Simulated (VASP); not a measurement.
# Sb3Au (Im-3m) in VASP: single point with r2SCAN

Aim: the single point of Sb3Au with r2SCAN.

Program: VASP 6.6.1. These are calculated values, not measurements. Logs are shortened: lines on timing, memory, paths and dates and some standing lists are left out, and cuts for length are marked.

### 1 The cell of the first run

The structure is cubic, space group Im-3m (No. 229). The conventional cell has a = 6.080 Å, b = 6.080 Å, c = 6.080 Å, α = 90.00°, β = 90.00°, γ = 90.00°. Sb (site symmetry 4/mmm) has 4 Sb at 3.04 Å and 2 Au at 3.04 Å within 4.0 Å. Au (site symmetry m-3m) has 6 Sb at 3.04 Å within 4.0 Å.

### 2 Single point, r2SCAN

Input file POSCAR:

```
Sb3Au
1.0
   -3.0400000000      3.0400000000      3.0400000000
    3.0400000000     -3.0400000000      3.0400000000
    3.0400000000      3.0400000000     -3.0400000000
Sb Au
3 1
Direct
    0.0000000000      0.5000000000      0.5000000000
    0.5000000000      0.0000000000      0.5000000000
    0.5000000000      0.5000000000      0.0000000000
    0.0000000000      0.0000000000      0.0000000000
```

Input file INCAR.step1:

```
ALGO     = Normal         # electronic algorithm
EDIFF    = 1E-4           # SCF threshold, eV
ENCUT    = 520            # plane-wave cutoff, eV
GGA      = PE             # functional
ISMEAR   = 0              # smearing method
LASPH    = T              # aspherical terms in the spheres
LCHARG   = F              # write CHGCAR
LREAL    = F              # projectors in reciprocal space
LWAVE    = T              # write WAVECAR
NBANDS   = 21             # bands
NELM     = 100            # most SCF steps
PREC     = Accurate       # precision mode
SIGMA    = 0.1            # smearing width, eV
```

Input file INCAR.step2:

```
ALGO     = Normal         # electronic algorithm
EDIFF    = 1E-6           # SCF threshold, eV
ENCUT    = 520            # plane-wave cutoff, eV
ISIF     = 2              # what is computed and relaxed
ISMEAR   = 0              # smearing method
ISTART   = 1            
LASPH    = T              # aspherical terms in the spheres
LCHARG   = F              # write CHGCAR
LMIXTAU  = T            
LREAL    = F              # projectors in reciprocal space
LWAVE    = F              # write WAVECAR
METAGGA  = R2SCAN         # meta-GGA
NBANDS   = 21             # bands
NELM     = 100            # most SCF steps
PREC     = Accurate       # precision mode
SIGMA    = 0.1            # smearing width, eV
```

Input file KPOINTS:

```
k-points
0
Gamma
  16 16 16
```

Potentials or basis: VASP PAW PBE potentials, release 64 (Sb, Au).

Command:

```console
$ cat potpaw_PBE.64/Sb/POTCAR potpaw_PBE.64/Au/POTCAR > POTCAR
$ cp INCAR.step1 INCAR
$ mpirun -np 1 vasp_std > vasp.out
$ cp INCAR.step2 INCAR
$ mpirun -np 1 vasp_std > vasp.out
```

OUTCAR:

```text
EDIFF = 1E-6
   ENCUT = 520
   ISIF = 2
   ISMEAR = 0
   ISTART = 1
   LASPH = T
   LREAL = F
   METAGGA = R2SCAN
   NELM = 100
   PREC = Accurate

 ion  position               nearest neighbor table
   1  0.000  0.500  0.500-   2 3.04   3 3.04   4 3.04   4 3.04   3 3.04   2 3.04
   2  0.500  0.000  0.500-   1 3.04   3 3.04   4 3.04   3 3.04   4 3.04   1 3.04
   3  0.500  0.500  0.000-   1 3.04   2 3.04   4 3.04   2 3.04   1 3.04   4 3.04
   4  0.000  0.000  0.000-   1 3.04   2 3.04   3 3.04   1 3.04   2 3.04   3 3.04

  LATTYP: Found a body centered cubic cell.
 ALAT       =     6.0800000000

  Lattice vectors:

 A1 = (  -3.0400000000,   3.0400000000,   3.0400000000)
 A2 = (   3.0400000000,  -3.0400000000,   3.0400000000)
 A3 = (   3.0400000000,   3.0400000000,  -3.0400000000)

Analysis of symmetry for initial positions (statically):
=====================================================================
 Subroutine PRICEL returns:
 Original cell was already a primitive cell.

 Routine SETGRP: Setting up the symmetry group for a
 body centered cubic supercell.

 Subroutine GETGRP returns: Found 48 space group operations
 (whereof 48 operations were pure point group operations)
 out of a pool of 48 trial point group operations.

The static configuration has the point symmetry O_h .

Analysis of symmetry for dynamics (positions and initial velocities):
=====================================================================
 Subroutine PRICEL returns:
 Original cell was already a primitive cell.

 Routine SETGRP: Setting up the symmetry group for a
 body centered cubic supercell.

 Subroutine GETGRP returns: Found 48 space group operations
 (whereof 48 operations were pure point group operations)
 out of a pool of 48 trial point group operations.

The dynamic configuration has the point symmetry O_h .

 Subroutine INISYM returns: Found 48 space group operations
 (whereof 48 operations are pure point group operations),
 and found     1 'primitive' translations

----------------------------------------------------------------------------------------

                                     Primitive cell

  volume of cell :     112.3779

  direct lattice vectors                    reciprocal lattice vectors
    -3.040000000  3.040000000  3.040000000     0.000000000  0.164473684  0.164473684
     3.040000000 -3.040000000  3.040000000     0.164473684  0.000000000  0.164473684
     3.040000000  3.040000000 -3.040000000     0.164473684  0.164473684  0.000000000

  length of vectors
     5.265434455  5.265434455  5.265434455     0.232600915  0.232600915  0.232600915

  position of ions in fractional coordinates (direct lattice)
     0.000000000  0.500000000  0.500000000
     0.500000000  0.000000000  0.500000000
     0.500000000  0.500000000  0.000000000
     0.000000000  0.000000000  0.000000000

  ion indices of the primitive-cell ions
   primitive index   ion index
                 1           1
                 2           2
                 3           3
                 4           4

----------------------------------------------------------------------------------------

 KPOINTS: k-points

Automatic generation of k-mesh.
 Grid dimensions read from file:
 generate k-points for:   16   16   16

 Generating k-lattice:

  Cartesian coordinates                     Fractional coordinates (reciprocal lattice)
     0.000000000  0.010279605  0.010279605     0.062500000  0.000000000  0.000000000
     0.010279605  0.000000000  0.010279605     0.000000000  0.062500000  0.000000000
     0.010279605  0.010279605  0.000000000     0.000000000  0.000000000  0.062500000

  Length of vectors
     0.014537557  0.014537557  0.014537557

  Shift w.r.t. Gamma in fractional coordinates (k-lattice)
     0.000000000  0.000000000  0.000000000

 Subroutine IBZKPT returns following result:
 ===========================================

 Found    145 irreducible k-points:

 Following reciprocal coordinates:
            Coordinates               Weight
  0.000000  0.000000  0.000000      1.000000
  0.062500  0.000000  0.000000     12.000000
  0.125000  0.000000  0.000000     12.000000
  0.187500  0.000000  0.000000     12.000000
  0.250000  0.000000  0.000000     12.000000
  0.312500  0.000000  0.000000     12.000000
[... 16 lines left out ...]
  0.187500  0.187500  0.000000     24.000000
  0.250000  0.187500 -0.000000     48.000000
 [... further k-points ...]
   k-points           NKPTS =    145   k-points in BZ     NKDIM =    145   number of bands    NBANDS=     21
   number of dos      NEDOS =    301   number of ions     NIONS =      4
   total plane-waves  NPLWV =  64000
   dimension x,y,z NGX =    40 NGY =   40 NGZ =   40
   dimension x,y,z NGXF=    80 NGYF=   80 NGZF=   80
   ions per type =               3   1
   NGX,Y,Z   is equivalent  to a cutoff of  12.63, 12.63, 12.63 a.u.
   NGXF,Y,Z  is equivalent  to a cutoff of  25.26, 25.26, 25.26 a.u.
 SYSTEM =  unknown system
   PREC   = accura    normal or accurate (medium, high low for compatibility)
   ISTART =      1    job   : 0-new  1-cont  2-samecut
   ICHARG =      0    charge: 1-file 2-atom 10-const
   ISPIN  =      1    spin polarized calculation?
   LNONCOLLINEAR =      F non collinear calculations
   LSORBIT =      F    spin-orbit coupling
   LASPH  =      T    aspherical Exc in radial PAW
   ENCUT  =  520.0 eV  38.22 Ry    6.18 a.u.   9.79  9.79  9.79*2*pi/ulx,y,z
   NELM   =    100;   NELMIN=  2; NELMDL=  0     # of ELM steps
   EDIFF  = 0.1E-05   stopping-criterion for ELM
   LREAL  =      F    real-space projection
   EDIFFG = 0.1E-04   stopping-criterion for IOM
   NSW    =      0    number of steps for IOM
   IBRION =     -1    ionic relax: 0-MD 1-quasi-New 2-CG
   NFREE  =      0    steps in history (QN), initial steepest desc. (CG)
   ISIF   =      2    stress and relaxation
   ISYM   =      2    0-nonsym 1-usesym 2-fastsym
   POTIM  = 0.5000    time-step for ionic-motion
   TEBEG  =    0.0;   TEEND  =   0.0 temperature during run
   PSTRESS=    0.0 pullay stress
   NELECT =      26.0000    total number of electrons
   NUPDOWN=      -1.0000    fix difference up-down
   EMIN   =  10.00;   EMAX   =-10.00  energy-range for DOS
   EFERMI =   0.00;   METHOD = LEGACY
   ISMEAR =     0;   SIGMA  =   0.10  broadening in eV -4-tet -1-fermi 0-gaus
   EFERMI_NEDOS =   21; number of points for ismear=-14 and -15
   IALGO  =     38    algorithm
   IMIX   =      4    mixing-type and parameters
     AMIX     =   0.40;   BMIX     =  1.00
     AMIX_MAG =   1.60;   BMIX_MAG =  1.00
  volume/ion in A,a.u.               =      28.09       189.59
  Fermi-wavevector in a.u.,A,eV,Ry     =   1.005015  1.899202 13.742623  1.010054
  Thomas-Fermi vector in A             =   2.137667
   LORBIT       =      0    0 simple, 1 ext, 2 COOP (PROOUT), +10 PAW based schemes
   METAGGA = R2SCAN    functional components
   LHFCALC =     F    Hartree Fock is set to
   AEXX    =    0.0000 exact exchange contribution
   IVDW    =     0    specifies the selected vdW correction
   LEPSILON=     F    determine dielectric tensor
   LRPA    =     F    only Hartree local field effects (RPA)
 non-spin polarized calculation
 Gauss-broadening in eV      SIGMA  =   0.10
  energy-cutoff  :      520.00
  volume of cell :      112.38
 maximum number of plane-waves:      3045
   NGX = 19   NGY = 19   NGZ = 19

 number of electron      26.0000002 magnetization

 Free energy of the ion-electron system (eV)
  ---------------------------------------------------
  ext. energy  EPLUGINS =         0.00000000
  ---------------------------------------------------
  free energy    TOTEN  =      -127.31184225 eV

  energy without entropy =     -127.30026837  energy(sigma->0) =     -127.30605531

 E-fermi :   6.6011     XC(G=0): -10.4337

 val. band max:        6.5973442925   @ k =   0.4375   0.0625   0.0625
 cond. band min:       6.6023692469   @ k =   0.3750   0.1250   0.0000
 fundamental gap:      0.0050249544
 Fermi energy:         6.6011341595

 k-point     1 :       0.0000    0.0000    0.0000
  band No.  band energies     occupation
      1      -5.7765      2.00000
      2      -1.0190      2.00000
      3      -1.0190      2.00000
      4       2.5356      2.00000
      5       2.5356      2.00000
      6       2.5356      2.00000
[... 13 lines left out ...]
     20      11.9112      0.00000
     21      11.9112      0.00000

 k-point     2 :       0.0625    0.0000    0.0000
  band No.  band energies     occupation
      1      -5.7472      2.00000
      2      -1.1080      2.00000
      3      -1.0378      2.00000
      4       2.4486      2.00000
      5       2.4609      2.00000
      6       2.5396      2.00000
[... 13 lines left out ...]
     20      11.7535      0.00000
     21      11.9634      0.00000

 k-point     3 :       0.1250    0.0000    0.0000
  band No.  band energies     occupation
      1      -5.6597      2.00000
      2      -1.3524      2.00000
      3      -1.0889      2.00000
      4       2.2900      2.00000
      5       2.3618      2.00000
      6       2.5517      2.00000
[... 13 lines left out ...]
     20      11.5463      0.00000
     21      12.1153      0.00000

 k-point     4 :       0.1875    0.0000    0.0000
  band No.  band energies     occupation
      1      -5.5155      2.00000
      2      -1.7039      2.00000
      3      -1.1599      2.00000
      4       2.1280      2.00000
      5       2.2661      2.00000
      6       2.5146      2.00000
[... 13 lines left out ...]
     20      11.9140      0.00000
     21      12.3519      0.00000

 k-point     5 :       0.2500    0.0000    0.0000
  band No.  band energies     occupation
      1      -5.3174      2.00000
      2      -2.1159      2.00000
      3      -1.2367      2.00000
      4       1.9818      2.00000
      5       2.0973      2.00000
      6       2.2750      2.00000
[... 13 lines left out ...]
     20      12.6279      0.00000
     21      12.6446      0.00000
[... 382 lines left out ...]
     20      12.9107      0.00000
     21      13.3973      0.00000

 k-point    22 :       0.4375    0.1250    0.0000
  band No.  band energies     occupation
      1      -4.2508      2.00000
      2      -3.5477      2.00000
      3      -1.6609      2.00000
      4       1.5012      2.00000
      5       1.8122      2.00000
      6       1.9378      2.00000
[... 13 lines left out ...]
     20      12.4427      0.00000
     21      13.5378      0.00000

 k-point    23 :       0.1875    0.1875    0.0000
  band No.  band energies     occupation
      1      -5.0154      2.00000
      2      -2.5091      2.00000
      3      -1.5518      2.00000
      4       1.7890      2.00000
      5       2.0968      2.00000
      6       2.2802      2.00000
[... 13 lines left out ...]
     20      12.9911      0.00000
     21      13.4828      0.00000

 k-point    24 :       0.2500    0.1875   -0.0000
  band No.  band energies     occupation
      1      -4.7540      2.00000
      2      -2.8485      2.00000
      3      -1.7076      2.00000
      4       1.6652      2.00000
      5       2.0205      2.00000
      6       2.2819      2.00000
[... 13 lines left out ...]
     20      13.1229      0.00000
     21      13.4127      0.00000

 [... further k-points ...]

------------------------ aborting loop because EDIFF is reached ----------------------------------------

  FORCE on cell =-STRESS in cart. coord.  units (eV):
  Direction    XX          YY          ZZ          XY          YZ          ZX
  --------------------------------------------------------------------------------------
  -------------------------------------------------------------------------------------
  Total       -3.3886215     -3.3886215     -3.3886215      0.0000000      0.0000000      0.0000000
  in kB      -48.3117644    -48.3117644    -48.3117644      0.0000000      0.0000000      0.0000000
  external PRESSURE =     -48.3117644 kB  Pullay stress =       0.0000000 kB

 VOLUME and BASIS-vectors are now :
 -----------------------------------------------------------------------------
  energy-cutoff  :      520.00
  volume of cell :      112.38
      direct lattice vectors                 reciprocal lattice vectors
    -3.040000000  3.040000000  3.040000000     0.000000000  0.164473684  0.164473684
     3.040000000 -3.040000000  3.040000000     0.164473684  0.000000000  0.164473684
     3.040000000  3.040000000 -3.040000000     0.164473684  0.164473684  0.000000000

 POSITION                                       TOTAL-FORCE (eV/Angst)
 -----------------------------------------------------------------------------------
      3.04000      0.00000      0.00000         0.000000     -0.000000     -0.000000
      0.00000      3.04000      0.00000         0.000000     -0.000000      0.000000
      0.00000      0.00000      3.04000        -0.000000      0.000000      0.000000
      0.00000      0.00000      0.00000         0.000000      0.000000     -0.000000
 -----------------------------------------------------------------------------------
    total drift:                               -0.000000      0.000000      0.000000

  FREE ENERGIE OF THE ION-ELECTRON SYSTEM (eV)
  ---------------------------------------------------
  free  energy   TOTEN  =      -127.3118422497 eV

  energy  without entropy=     -127.3002683700  energy(sigma->0) =     -127.30605531
```

Wall time 21 min (1 thread of Intel Xeon 8259CL, shared host); peak memory 0.47 GiB.

Results:

```yaml
Free_energy: -127.3118 eV
Pressure: -4.8 GPa
Band_gap_on_the_k_mesh: zero (bands 13 and 14 overlap by 2.86 eV)
```

Levels at points of the mesh, in eV from the Fermi level:
| k point | band 9 | band 10 | band 11 | band 12 | band 13 | band 14 | band 15 | band 16 | band 17 | band 18 |
| --- | --- | --- | --- | --- | --- | --- | --- | --- | --- | --- |
| (0.00, 0.00, 0.00) | -3.73 | -3.41 | -3.41 | -1.47 | -1.47 | -1.47 | -1.02 | 4.15 | 4.15 | 4.15 |
| (0.50, 0.00, 0.00) | -3.12 | -2.99 | -2.09 | -0.54 | -0.04 | 0.11 | 1.09 | 2.56 | 4.98 | 5.00 |
| (0.50, 0.50, 0.50) | -3.94 | -3.64 | -3.64 | -0.16 | -0.16 | -0.16 | 0.27 | 6.31 | 6.31 | 6.31 |

Caveat: the cell stands under tension; the PAW data sets were made with another functional, which shifts forces and pressure a little; spin-orbit coupling is left out, which moves the levels of the heavy elements.
